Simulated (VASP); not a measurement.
# CaMg3 (Pm-3m) in VASP: further runs

Runs on CaMg3. Level: PBEsol. Tasks: single point.

Everything below comes from runs of VASP 6.6.1. Logs are shortened: lines on timing, memory, paths and dates and some standing lists are left out, and cuts for length are marked.

## (1) The cell of the first run

Symmetry: Pm-3m, No. 221, cubic system. Conventional cell: a = 4.754 Å, b = 4.754 Å, c = 4.754 Å, α = 90.00°, β = 90.00°, γ = 90.00°. Ca (site symmetry m-3m) has 12 Mg at 3.36 Å within 4.4 Å. Within 4.4 Å of Mg (site symmetry 4/mmm) lie 4 Ca at 3.36 Å and 8 Mg at 3.36 Å.

## (2) Single point, PBEsol

Input file INCAR:

```
  PREC = Accurate
  ENCUT = 600
  EDIFF = 1E-6
  ISMEAR = 1
  SIGMA = 0.05
  LREAL = F
  LASPH = T
  NELM = 120
  ALGO = Normal
  ISIF = 2
  LWAVE = F
  LCHARG = F
  GGA = PS
  NBANDS = 16
  GGA_COMPAT = F
```

Input file KPOINTS:

```
regular mesh
0
Gamma
  5 5 5
```

Input file POSCAR:

```
CaMg3
1.0
    4.7539470000      0.0000000000      0.0000000000
    0.0000000000      4.7539470000      0.0000000000
    0.0000000000      0.0000000000      4.7539470000
Ca Mg
1 3
Direct
    0.0000000000      0.0000000000      0.0000000000
    0.5000000000      0.5000000000      0.0000000000
    0.5000000000      0.0000000000      0.5000000000
    0.0000000000      0.5000000000      0.5000000000
```

Potentials or basis: VASP PAW PBE potentials, release 64 (Ca_sv, Mg).

The run is started by

```sh
$ cat potpaw_PBE.64/Ca_sv/POTCAR potpaw_PBE.64/Mg/POTCAR > POTCAR
$ mpirun -np 1 vasp_std > vasp.out
```

OUTCAR:

```text
PREC = Accurate
   ENCUT = 600
   EDIFF = 1E-6
   ISMEAR = 1
   LREAL = F
   LASPH = T
   NELM = 120
   ISIF = 2
   GGA = PS

 ion  position               nearest neighbor table
   1  0.000  0.000  0.000-   2 3.36   3 3.36   4 3.36   3 3.36   4 3.36   2 3.36   4 3.36   4 3.36
                             2 3.36   3 3.36   3 3.36   2 3.36
   2  0.500  0.500  0.000-   1 3.36   3 3.36   4 3.36   3 3.36   4 3.36   1 3.36   3 3.36   3 3.36
                             1 3.36   4 3.36   4 3.36   1 3.36
   3  0.500  0.000  0.500-   1 3.36   2 3.36   4 3.36   1 3.36   2 3.36   2 3.36   4 3.36   2 3.36
                             1 3.36   4 3.36   1 3.36   4 3.36
   4  0.000  0.500  0.500-   1 3.36   2 3.36   3 3.36   1 3.36   2 3.36   1 3.36   3 3.36   1 3.36
                             2 3.36   3 3.36   2 3.36   3 3.36

  LATTYP: Found a simple cubic cell.
 ALAT       =     4.7539470000

  Lattice vectors:

 A1 = (   4.7539470000,   0.0000000000,   0.0000000000)
 A2 = (   0.0000000000,   4.7539470000,   0.0000000000)
 A3 = (   0.0000000000,   0.0000000000,   4.7539470000)

Analysis of symmetry for initial positions (statically):
=====================================================================
 Subroutine PRICEL returns:
 Original cell was already a primitive cell.

 Routine SETGRP: Setting up the symmetry group for a
 simple cubic supercell.

 Subroutine GETGRP returns: Found 48 space group operations
 (whereof 48 operations were pure point group operations)
 out of a pool of 48 trial point group operations.

The static configuration has the point symmetry O_h .

Analysis of symmetry for dynamics (positions and initial velocities):
=====================================================================
 Subroutine PRICEL returns:
 Original cell was already a primitive cell.

 Routine SETGRP: Setting up the symmetry group for a
 simple cubic supercell.

 Subroutine GETGRP returns: Found 48 space group operations
 (whereof 48 operations were pure point group operations)
 out of a pool of 48 trial point group operations.

The dynamic configuration has the point symmetry O_h .

 Subroutine INISYM returns: Found 48 space group operations
 (whereof 48 operations are pure point group operations),
 and found     1 'primitive' translations

----------------------------------------------------------------------------------------

                                     Primitive cell

  volume of cell :     107.4393

  direct lattice vectors                    reciprocal lattice vectors
     4.753947000  0.000000000  0.000000000     0.210351525  0.000000000  0.000000000
     0.000000000  4.753947000  0.000000000     0.000000000  0.210351525  0.000000000
     0.000000000  0.000000000  4.753947000     0.000000000  0.000000000  0.210351525

  length of vectors
     4.753947000  4.753947000  4.753947000     0.210351525  0.210351525  0.210351525

  position of ions in fractional coordinates (direct lattice)
     0.000000000  0.000000000  0.000000000
     0.500000000  0.500000000  0.000000000
     0.500000000  0.000000000  0.500000000
     0.000000000  0.500000000  0.500000000

  ion indices of the primitive-cell ions
   primitive index   ion index
                 1           1
                 2           2
                 3           3
                 4           4

----------------------------------------------------------------------------------------

 KPOINTS: regular mesh

Automatic generation of k-mesh.
 Grid dimensions read from file:
 generate k-points for:    5    5    5

 Generating k-lattice:

  Cartesian coordinates                     Fractional coordinates (reciprocal lattice)
     0.042070305  0.000000000  0.000000000     0.200000000  0.000000000  0.000000000
     0.000000000  0.042070305  0.000000000     0.000000000  0.200000000  0.000000000
     0.000000000  0.000000000  0.042070305     0.000000000  0.000000000  0.200000000

  Length of vectors
     0.042070305  0.042070305  0.042070305

  Shift w.r.t. Gamma in fractional coordinates (k-lattice)
     0.000000000  0.000000000  0.000000000

 Subroutine IBZKPT returns following result:
 ===========================================

 Found     10 irreducible k-points:

 Following reciprocal coordinates:
            Coordinates               Weight
  0.000000  0.000000  0.000000      1.000000
  0.200000  0.000000  0.000000      6.000000
  0.400000  0.000000  0.000000      6.000000
  0.200000  0.200000  0.000000     12.000000
  0.400000  0.200000  0.000000     24.000000
  0.400000  0.400000  0.000000     12.000000
  0.200000  0.200000  0.200000      8.000000
  0.400000  0.200000  0.200000     24.000000
  0.400000  0.400000  0.200000     24.000000
  0.400000  0.400000  0.400000      8.000000
   k-points           NKPTS =     10   k-points in BZ     NKDIM =     10   number of bands    NBANDS=     16
   number of dos      NEDOS =    301   number of ions     NIONS =      4
   total plane-waves  NPLWV =  64000
   dimension x,y,z NGX =    40 NGY =   40 NGZ =   40
   dimension x,y,z NGXF=    80 NGYF=   80 NGZF=   80
   ions per type =               1   3
   NGX,Y,Z   is equivalent  to a cutoff of  13.99, 13.99, 13.99 a.u.
   NGXF,Y,Z  is equivalent  to a cutoff of  27.98, 27.98, 27.98 a.u.
 SYSTEM =  unknown system
   PREC   = accura    normal or accurate (medium, high low for compatibility)
   ISTART =      0    job   : 0-new  1-cont  2-samecut
   ICHARG =      2    charge: 1-file 2-atom 10-const
   ISPIN  =      1    spin polarized calculation?
   LNONCOLLINEAR =      F non collinear calculations
   LSORBIT =      F    spin-orbit coupling
   LASPH  =      T    aspherical Exc in radial PAW
   ENCUT  =  600.0 eV  44.10 Ry    6.64 a.u.   9.49  9.49  9.49*2*pi/ulx,y,z
   NELM   =    120;   NELMIN=  2; NELMDL= -5     # of ELM steps
   EDIFF  = 0.1E-05   stopping-criterion for ELM
   LREAL  =      F    real-space projection
   EDIFFG = 0.1E-04   stopping-criterion for IOM
   NSW    =      0    number of steps for IOM
   IBRION =     -1    ionic relax: 0-MD 1-quasi-New 2-CG
   NFREE  =      0    steps in history (QN), initial steepest desc. (CG)
   ISIF   =      2    stress and relaxation
   ISYM   =      2    0-nonsym 1-usesym 2-fastsym
   POTIM  = 0.5000    time-step for ionic-motion
   TEBEG  =    0.0;   TEEND  =   0.0 temperature during run
   PSTRESS=    0.0 pullay stress
   NELECT =      16.0000    total number of electrons
   NUPDOWN=      -1.0000    fix difference up-down
   EMIN   =  10.00;   EMAX   =-10.00  energy-range for DOS
   EFERMI =   0.00;   METHOD = LEGACY
   ISMEAR =     1;   SIGMA  =   0.05  broadening in eV -4-tet -1-fermi 0-gaus
   EFERMI_NEDOS =   21; number of points for ismear=-14 and -15
   IALGO  =     38    algorithm
   IMIX   =      4    mixing-type and parameters
     AMIX     =   0.40;   BMIX     =  1.00
     AMIX_MAG =   1.60;   BMIX_MAG =  1.00
  volume/ion in A,a.u.               =      26.86       181.26
  Fermi-wavevector in a.u.,A,eV,Ry     =   0.867748  1.639807 10.245014  0.752987
  Thomas-Fermi vector in A             =   1.986327
   LORBIT       =      0    0 simple, 1 ext, 2 COOP (PROOUT), +10 PAW based schemes
   GGA     = PS    functional components
   LHFCALC =     F    Hartree Fock is set to
   AEXX    =    0.0000 exact exchange contribution
   IVDW    =     0    specifies the selected vdW correction
   LEPSILON=     F    determine dielectric tensor
   LRPA    =     F    only Hartree local field effects (RPA)
 non-spin polarized calculation
 Methfessel and Paxton  Order N= 1 SIGMA  =   0.05
  energy-cutoff  :      600.00
  volume of cell :      107.44
 maximum number of plane-waves:      3695
 NGX is ok and might be reduce to    40
   NGX = 19   NGY = 19   NGZ = 19

 number of electron      15.9999997 magnetization

 Free energy of the ion-electron system (eV)
  ---------------------------------------------------
  ext. energy  EPLUGINS =         0.00000000
  ---------------------------------------------------
  free energy    TOTEN  =        -7.45003905 eV

  energy without entropy =       -7.44827939  energy(sigma->0) =       -7.44945250

 E-fermi :   2.3547     XC(G=0):  -8.3952

 val. band max:        2.2898677746   @ k =   0.4000   0.4000   0.4000
 cond. band min:       2.3741046422   @ k =   0.4000   0.2000   0.0000
 fundamental gap:      0.0842368676
 Fermi energy:         2.3546580633

 k-point     1 :       0.0000    0.0000    0.0000
  band No.  band energies     occupation
      1     -38.7755      2.00000
      2     -19.8891      2.00000
      3     -19.8891      2.00000
      4     -19.8891      2.00000
      5      -3.6254      2.00000
      6       1.9556      2.00000
[... 8 lines left out ...]
     15       7.8222      0.00000
     16       7.8222      0.00000

 k-point     2 :       0.2000    0.0000    0.0000
  band No.  band energies     occupation
      1     -38.7754      2.00000
      2     -19.8933      2.00000
      3     -19.8888      2.00000
      4     -19.8888      2.00000
      5      -3.3469      2.00000
      6       0.4918      2.00000
[... 8 lines left out ...]
     15       6.4057      0.00000
     16       8.1297      0.00000

 k-point     3 :       0.4000    0.0000    0.0000
  band No.  band energies     occupation
      1     -38.7752      2.00000
      2     -19.9001      2.00000
      3     -19.8883      2.00000
      4     -19.8883      2.00000
      5      -2.5377      2.00000
      6      -1.1876      2.00000
[... 8 lines left out ...]
     15       5.8382      0.00000
     16       7.3804      0.00000
[... 96 lines left out ...]
 k-point     9 :       0.4000    0.4000    0.2000
  band No.  band energies     occupation
      1     -38.7748      2.00000
      2     -19.8984      2.00000
      3     -19.8983      2.00000
      4     -19.8914      2.00000
      5      -1.2976      2.00000
      6      -0.0267      2.00000
[... 8 lines left out ...]
     15       6.8138      0.00000
     16       7.1003      0.00000

 k-point    10 :       0.4000    0.4000    0.4000
  band No.  band energies     occupation
      1     -38.7746      2.00000
      2     -19.8977      2.00000
      3     -19.8975      2.00000
      4     -19.8975      2.00000
      5      -0.6001      2.00000
      6       0.4827      2.00000
[... 8 lines left out ...]
     15       7.1507      0.00000
     16       7.1509      0.00000

------------------------ aborting loop because EDIFF is reached ----------------------------------------

  FORCE on cell =-STRESS in cart. coord.  units (eV):
  Direction    XX          YY          ZZ          XY          YZ          ZX
  --------------------------------------------------------------------------------------
  -------------------------------------------------------------------------------------
  Total       -0.2730958     -0.2730958     -0.2730958      0.0000000      0.0000000     -0.0000000
  in kB       -4.0725142     -4.0725142     -4.0725142      0.0000000      0.0000000     -0.0000000
  external PRESSURE =      -4.0725142 kB  Pullay stress =       0.0000000 kB

 VOLUME and BASIS-vectors are now :
 -----------------------------------------------------------------------------
  energy-cutoff  :      600.00
  volume of cell :      107.44
      direct lattice vectors                 reciprocal lattice vectors
     4.753947000  0.000000000  0.000000000     0.210351525  0.000000000  0.000000000
     0.000000000  4.753947000  0.000000000     0.000000000  0.210351525  0.000000000
     0.000000000  0.000000000  4.753947000     0.000000000  0.000000000  0.210351525

 POSITION                                       TOTAL-FORCE (eV/Angst)
 -----------------------------------------------------------------------------------
      0.00000      0.00000      0.00000         0.000000      0.000000      0.000000
      2.37697      2.37697      0.00000         0.000000      0.000000      0.000000
      2.37697      0.00000      2.37697         0.000000      0.000000      0.000000
      0.00000      2.37697      2.37697         0.000000      0.000000      0.000000
 -----------------------------------------------------------------------------------
    total drift:                               -0.000000     -0.000000      0.000000

  FREE ENERGIE OF THE ION-ELECTRON SYSTEM (eV)
  ---------------------------------------------------
  free  energy   TOTEN  =        -7.4500390539 eV

  energy  without entropy=       -7.4482793885  energy(sigma->0) =       -7.44945250
```

Run time: 27 s. Hardware: 1 thread of AMD EPYC 7R43 (Zen 3), shared host; peak memory 0.21 GiB.

Results:

```
Free energy            : -7.4500 eV
Pressure               : -0.4 GPa
Band gap on the k mesh : zero (bands 8 and 9 overlap by 1.01 eV)
```

Caveat: the PAW data sets were made with another functional, which shifts forces and pressure a little.

(Continued in part 2 of 2.)

The gap in the log of VASP goes by the Fermi energy; the results here count the filled bands.